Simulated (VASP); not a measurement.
# LaB2Pt2C (I4/mmm) in VASP: single point with PBEsol

Aim: the single point of LaB2Pt2C with PBEsol.

Everything below comes from runs of VASP 6.6.1. Logs are shortened: lines on timing, memory, paths and dates and some standing lists are left out, and cuts for length are marked.

## (1) The cell of the first run

It takes space group I4/mmm (No. 139, tetragonal). The conventional cell has a = 3.851 Å, b = 3.851 Å, c = 10.703 Å, α = 90.00°, β = 90.00°, γ = 90.00°. Within 2.0 Å of B (site symmetry 4mm) lie 1 C at 1.49 Å. Within 2.0 Å of C (site symmetry 4/mmm) lie 2 B at 1.49 Å. Within 3.6 Å of La (site symmetry 4/mmm) lie 4 C at 2.72 Å and 8 B at 3.10 Å and 8 Pt at 3.30 Å. Within 3.0 Å of Pt (site symmetry -4m2) lie 4 B at 2.26 Å and 4 Pt at 2.72 Å.

## (2) Single point, PBEsol

Contents of INCAR:

```
SYSTEM = LaB2Pt2C
PREC     = Accurate       ! precision mode
ENCUT    = 520            ! plane-wave cutoff, eV
EDIFF    = 1E-6           ! SCF threshold, eV
ISMEAR   = 0              ! smearing method
SIGMA    = 0.05           ! smearing width, eV
LREAL    = .FALSE.        ! projectors in reciprocal space
LASPH    = .TRUE.         ! aspherical terms in the spheres
NELM     = 60             ! most SCF steps
ALGO     = Normal         ! electronic algorithm
ISIF     = 2              ! what is computed and relaxed
LWAVE    = .FALSE.        ! write WAVECAR
LCHARG   = .FALSE.        ! write CHGCAR
GGA      = PS             ! functional
NBANDS   = 30             ! bands
```

Contents of KPOINTS:

```
regular mesh
0
G
  12 12 12
  0 0 0
```

Contents of POSCAR:

```
LaB2Pt2C
1.0
   -1.9256847671      1.9256847671      5.3516595948
    1.9256847671     -1.9256847671      5.3516595948
    1.9256847671      1.9256847671     -5.3516595948
B C La Pt
2 1 1 2
Direct
    0.3610853868      0.3610853868      0.0000000000
    0.6389146132      0.6389146132      0.0000000000
    0.5000000000      0.5000000000      0.0000000000
    0.0000000000      0.0000000000      0.0000000000
    0.7500000000      0.2500000000      0.5000000000
    0.2500000000      0.7500000000      0.5000000000
```

Potentials or basis: VASP PAW PBE potentials, release 64 (B, C, La, Pt).

Launch:

```console
$ cat potpaw_PBE.64/B/POTCAR potpaw_PBE.64/C/POTCAR potpaw_PBE.64/La/POTCAR potpaw_PBE.64/Pt/POTCAR > POTCAR
$ mpirun -np 1 vasp_std > vasp.out
```

OUTCAR:

```text
SYSTEM = LaB2Pt2C
   PREC = Accurate
   ENCUT = 520
   EDIFF = 1E-6
   ISMEAR = 0
   LREAL = .FALSE.
   LASPH = .TRUE.
   NELM = 60
   ISIF = 2
   GGA = PS

 ion  position               nearest neighbor table
   1  0.361  0.361  0.000-   3 1.49   5 2.26   6 2.26   6 2.26   5 2.26
   2  0.639  0.639  0.000-   3 1.49   5 2.26   6 2.26   5 2.26   6 2.26
   3  0.500  0.500  0.000-   1 1.49   2 1.49   4 2.72   4 2.72   4 2.72   4 2.72
   4  0.000  0.000  0.000-   3 2.72   3 2.72   3 2.72   3 2.72   6 3.30   5 3.30   6 3.30   6 3.30
                             5 3.30   5 3.30   6 3.30   5 3.30
   5  0.750  0.250  0.500-   1 2.26   2 2.26   1 2.26   2 2.26   6 2.72   6 2.72   6 2.72   6 2.72
                             4 3.30   4 3.30   4 3.30   4 3.30
   6  0.250  0.750  0.500-   1 2.26   2 2.26   1 2.26   2 2.26   5 2.72   5 2.72   5 2.72   5 2.72
                             4 3.30   4 3.30   4 3.30   4 3.30

  LATTYP: Found a body centered tetragonal cell.
 ALAT       =     3.8513695342
 C/A-ratio  =     2.7790943182

  Lattice vectors:

 A1 = (  -1.9256847671,   1.9256847671,   5.3516595948)
 A2 = (   1.9256847671,  -1.9256847671,   5.3516595948)
 A3 = (   1.9256847671,   1.9256847671,  -5.3516595948)

Analysis of symmetry for initial positions (statically):
=====================================================================
 Subroutine PRICEL returns:
 Original cell was already a primitive cell.

 Routine SETGRP: Setting up the symmetry group for a
 body centered tetragonal supercell.

 Subroutine GETGRP returns: Found 16 space group operations
 (whereof 16 operations were pure point group operations)
 out of a pool of 16 trial point group operations.

The static configuration has the point symmetry D_4h.

Analysis of symmetry for dynamics (positions and initial velocities):
=====================================================================
 Subroutine PRICEL returns:
 Original cell was already a primitive cell.

 Routine SETGRP: Setting up the symmetry group for a
 body centered tetragonal supercell.

 Subroutine GETGRP returns: Found 16 space group operations
 (whereof 16 operations were pure point group operations)
 out of a pool of 16 trial point group operations.

The dynamic configuration has the point symmetry D_4h.

 Subroutine INISYM returns: Found 16 space group operations
 (whereof 16 operations are pure point group operations),
 and found     1 'primitive' translations

----------------------------------------------------------------------------------------

                                     Primitive cell

  volume of cell :      79.3814

  direct lattice vectors                    reciprocal lattice vectors
    -1.925684767  1.925684767  5.351659595     0.000000000  0.259647897  0.093428962
     1.925684767 -1.925684767  5.351659595     0.259647897  0.000000000  0.093428962
     1.925684767  1.925684767 -5.351659595     0.259647897  0.259647897  0.000000000

  length of vectors
     6.004730141  6.004730141  6.004730141     0.275945649  0.275945649  0.367197577

  position of ions in fractional coordinates (direct lattice)
     0.361085387  0.361085387  0.000000000
     0.638914613  0.638914613  0.000000000
     0.500000000  0.500000000  0.000000000
     0.000000000  0.000000000  0.000000000
     0.750000000  0.250000000  0.500000000
     0.250000000  0.750000000  0.500000000

  ion indices of the primitive-cell ions
   primitive index   ion index
                 1           1
                 2           2
                 3           3
                 4           4
                 5           5
                 6           6

----------------------------------------------------------------------------------------

 KPOINTS: regular mesh

Automatic generation of k-mesh.
 Grid dimensions read from file:
 generate k-points for:   12   12   12

 Generating k-lattice:

  Cartesian coordinates                     Fractional coordinates (reciprocal lattice)
     0.000000000  0.021637325  0.007785747     0.083333333  0.000000000 -0.000000000
     0.021637325  0.000000000  0.007785747     0.000000000  0.083333333 -0.000000000
     0.021637325  0.021637325  0.000000000     0.000000000  0.000000000  0.083333333

  Length of vectors
     0.022995471  0.022995471  0.030599798

  Shift w.r.t. Gamma in fractional coordinates (k-lattice)
     0.000000000  0.000000000  0.000000000

 Subroutine IBZKPT returns following result:
 ===========================================

 Found    163 irreducible k-points:

 Following reciprocal coordinates:
            Coordinates               Weight
  0.000000  0.000000  0.000000      1.000000
  0.083333  0.000000  0.000000      8.000000
  0.166667  0.000000  0.000000      8.000000
  0.250000  0.000000 -0.000000      8.000000
  0.333333  0.000000  0.000000      8.000000
  0.416667  0.000000 -0.000000      8.000000
[... 16 lines left out ...]
  0.500000  0.166667 -0.000000     16.000000
 -0.416667  0.166667  0.000000     16.000000
 [... further k-points ...]
   k-points           NKPTS =    163   k-points in BZ     NKDIM =    163   number of bands    NBANDS=     30
   number of dos      NEDOS =    301   number of ions     NIONS =      6
   total plane-waves  NPLWV = 110592
   dimension x,y,z NGX =    48 NGY =   48 NGZ =   48
   dimension x,y,z NGXF=    96 NGYF=   96 NGZF=   96
   ions per type =               2   1   1   2
   NGX,Y,Z   is equivalent  to a cutoff of  13.29, 13.29, 13.29 a.u.
   NGXF,Y,Z  is equivalent  to a cutoff of  26.58, 26.58, 26.58 a.u.
 SYSTEM =  LaB2Pt2C
   PREC   = accura    normal or accurate (medium, high low for compatibility)
   ISTART =      0    job   : 0-new  1-cont  2-samecut
   ICHARG =      2    charge: 1-file 2-atom 10-const
   ISPIN  =      1    spin polarized calculation?
   LNONCOLLINEAR =      F non collinear calculations
   LSORBIT =      F    spin-orbit coupling
   LASPH  =      T    aspherical Exc in radial PAW
   ENCUT  =  520.0 eV  38.22 Ry    6.18 a.u.  11.16 11.16 11.16*2*pi/ulx,y,z
   NELM   =     60;   NELMIN=  2; NELMDL= -5     # of ELM steps
   EDIFF  = 0.1E-05   stopping-criterion for ELM
   LREAL  =      F    real-space projection
   EDIFFG = 0.1E-04   stopping-criterion for IOM
   NSW    =      0    number of steps for IOM
   IBRION =     -1    ionic relax: 0-MD 1-quasi-New 2-CG
   NFREE  =      0    steps in history (QN), initial steepest desc. (CG)
   ISIF   =      2    stress and relaxation
   ISYM   =      2    0-nonsym 1-usesym 2-fastsym
   POTIM  = 0.5000    time-step for ionic-motion
   TEBEG  =    0.0;   TEEND  =   0.0 temperature during run
   PSTRESS=    0.0 pullay stress
   NELECT =      41.0000    total number of electrons
   NUPDOWN=      -1.0000    fix difference up-down
   EMIN   =  10.00;   EMAX   =-10.00  energy-range for DOS
   EFERMI =   0.00;   METHOD = LEGACY
   ISMEAR =     0;   SIGMA  =   0.05  broadening in eV -4-tet -1-fermi 0-gaus
   EFERMI_NEDOS =   21; number of points for ismear=-14 and -15
   IALGO  =     38    algorithm
   IMIX   =      4    mixing-type and parameters
     AMIX     =   0.40;   BMIX     =  1.00
     AMIX_MAG =   1.60;   BMIX_MAG =  1.00
  volume/ion in A,a.u.               =      13.23        89.28
  Fermi-wavevector in a.u.,A,eV,Ry     =   1.313499  2.482154 23.473863  1.725280
  Thomas-Fermi vector in A             =   2.443818
   LORBIT       =      0    0 simple, 1 ext, 2 COOP (PROOUT), +10 PAW based schemes
   GGA     = PS    functional components
   LHFCALC =     F    Hartree Fock is set to
   AEXX    =    0.0000 exact exchange contribution
   IVDW    =     0    specifies the selected vdW correction
   LEPSILON=     F    determine dielectric tensor
   LRPA    =     F    only Hartree local field effects (RPA)
 non-spin polarized calculation
 Gauss-broadening in eV      SIGMA  =   0.05
  energy-cutoff  :      520.00
  volume of cell :       79.38
 maximum number of plane-waves:      2172
 NGX is ok and might be reduce to    48
   NGX = 23   NGY = 23   NGZ = 23

 number of electron      40.9999999 magnetization

 Free energy of the ion-electron system (eV)
  ---------------------------------------------------
  ext. energy  EPLUGINS =         0.00000000
  ---------------------------------------------------
  free energy    TOTEN  =       -47.00041148 eV

  energy without entropy =      -46.99623631  energy(sigma->0) =      -46.99832389

 E-fermi :  10.1336     XC(G=0): -12.2356

 val. band max:       10.1260994365   @ k =   0.4167   0.1667   0.0833
 cond. band min:      10.1382255488   @ k =  -0.4167   0.1667   0.0000
 fundamental gap:      0.0121261123
 Fermi energy:        10.1335628231

 k-point     1 :       0.0000    0.0000    0.0000
  band No.  band energies     occupation
      1     -22.0620      2.00000
      2      -6.0643      2.00000
      3      -5.6995      2.00000
      4      -5.6995      2.00000
      5      -3.0407      2.00000
      6       0.0435      2.00000
[... 22 lines left out ...]
     29      13.1900      0.00000
     30      13.5413      0.00000

 k-point     2 :       0.0833    0.0000    0.0000
  band No.  band energies     occupation
      1     -22.0577      2.00000
      2      -6.0598      2.00000
      3      -5.8173      2.00000
      4      -5.6889      2.00000
      5      -2.8964      2.00000
      6       0.0966      2.00000
[... 22 lines left out ...]
     29      13.3313      0.00000
     30      13.3756      0.00000

 k-point     3 :       0.1667    0.0000    0.0000
  band No.  band energies     occupation
      1     -22.0461      2.00000
      2      -6.1004      2.00000
      3      -6.0414      2.00000
      4      -5.6598      2.00000
      5      -2.5404      2.00000
      6       0.2231      2.00000
[... 22 lines left out ...]
     29      13.2205      0.00000
     30      13.4447      0.00000

 k-point     4 :       0.2500    0.0000   -0.0000
  band No.  band energies     occupation
      1     -22.0301      2.00000
      2      -6.4129      2.00000
      3      -6.0229      2.00000
      4      -5.6195      2.00000
      5      -2.1050      2.00000
      6       0.3396      2.00000
[... 616 lines left out ...]
     29      13.0873      0.00000
     30      13.7019      0.00000

 k-point    23 :       0.5000    0.1667   -0.0000
  band No.  band energies     occupation
      1     -21.9836      2.00000
      2      -6.8018      2.00000
      3      -5.9422      2.00000
      4      -5.7605      2.00000
      5      -1.6555      2.00000
      6       0.4919      2.00000
[... 22 lines left out ...]
     29      13.0824      0.00000
     30      13.6939      0.00000

 k-point    24 :      -0.4167    0.1667    0.0000
  band No.  band energies     occupation
      1     -21.9880      2.00000
      2      -6.7488      2.00000
      3      -5.9416      2.00000
      4      -5.7784      2.00000
      5      -1.6967      2.00000
      6       0.5976      2.00000
[... 22 lines left out ...]
     29      13.0684      0.00000
     30      13.8357      0.00000

 [... further k-points ...]
[... 5 lines left out ...]
  --------------------------------------------------------------------------------------
  -------------------------------------------------------------------------------------
  Total       -0.0947085     -0.0947085      0.0224479      0.0000000      0.0000000      0.0000000
  in kB       -1.9115288     -1.9115288      0.4530728      0.0000000      0.0000000      0.0000000
  external PRESSURE =      -1.1233283 kB  Pullay stress =       0.0000000 kB

 VOLUME and BASIS-vectors are now :
 -----------------------------------------------------------------------------
  energy-cutoff  :      520.00
  volume of cell :       79.38
      direct lattice vectors                 reciprocal lattice vectors
    -1.925684767  1.925684767  5.351659595     0.000000000  0.259647897  0.093428962
     1.925684767 -1.925684767  5.351659595     0.259647897  0.000000000  0.093428962
     1.925684767  1.925684767 -5.351659595     0.259647897  0.259647897  0.000000000

 POSITION                                       TOTAL-FORCE (eV/Angst)
 -----------------------------------------------------------------------------------
      0.00000      0.00000      3.86481        -0.000000     -0.000000     -0.031609
      0.00000      0.00000      6.83851        -0.000000     -0.000000      0.031609
      0.00000      0.00000      5.35166         0.000000      0.000000      0.000000
      0.00000      0.00000      0.00000         0.000000      0.000000      0.000000
      0.00000      1.92568      2.67583         0.000000      0.000000     -0.000000
      1.92568      0.00000      2.67583         0.000000      0.000000     -0.000000
 -----------------------------------------------------------------------------------
    total drift:                                0.000000     -0.000000      0.000000

  FREE ENERGIE OF THE ION-ELECTRON SYSTEM (eV)
  ---------------------------------------------------
  free  energy   TOTEN  =       -47.0004114787 eV

  energy  without entropy=      -46.9962363097  energy(sigma->0) =      -46.99832389
```

It took 29 min on 1 thread of Intel Xeon 8259CL, shared host; peak memory 0.68 GiB.

What came out:

* Free energy: -47.0004 eV
* Pressure: -0.1 GPa
* Largest force: 0.032 eV/Å
* Band gap on the k mesh: zero (an odd number of electrons rules out a gap without spin polarisation)

Forces in eV/Å, atoms in the order of the input:
```
B    0.000  0.000 -0.032
B    0.000  0.000  0.032
C    0.000  0.000  0.000
La   0.000  0.000  0.000
Pt   0.000  0.000  0.000
Pt   0.000  0.000  0.000
```

Levels at points of the mesh, in eV from the Fermi level:
```tsv
k point	band 18	band 19	band 20	band 21	band 22	band 23
(0.00, 0.00, 0.00)	-1.58	-1.28	-1.28	-0.69	-0.16	0.36
(0.50, 0.00, 0.00)	-3.68	-2.65	-2.37	0.94	1.72	1.95
(0.50, 0.50, 0.00)	-2.45	-2.28	-2.22	-1.02	0.46	1.45
(0.50, 0.50, 0.50)	-1.69	-1.69	-0.16	0.87	1.28	1.28
```

Caveat: the PAW data sets were made with another functional, which shifts forces and pressure a little; spin-orbit coupling is left out, which moves the levels of the heavy elements.
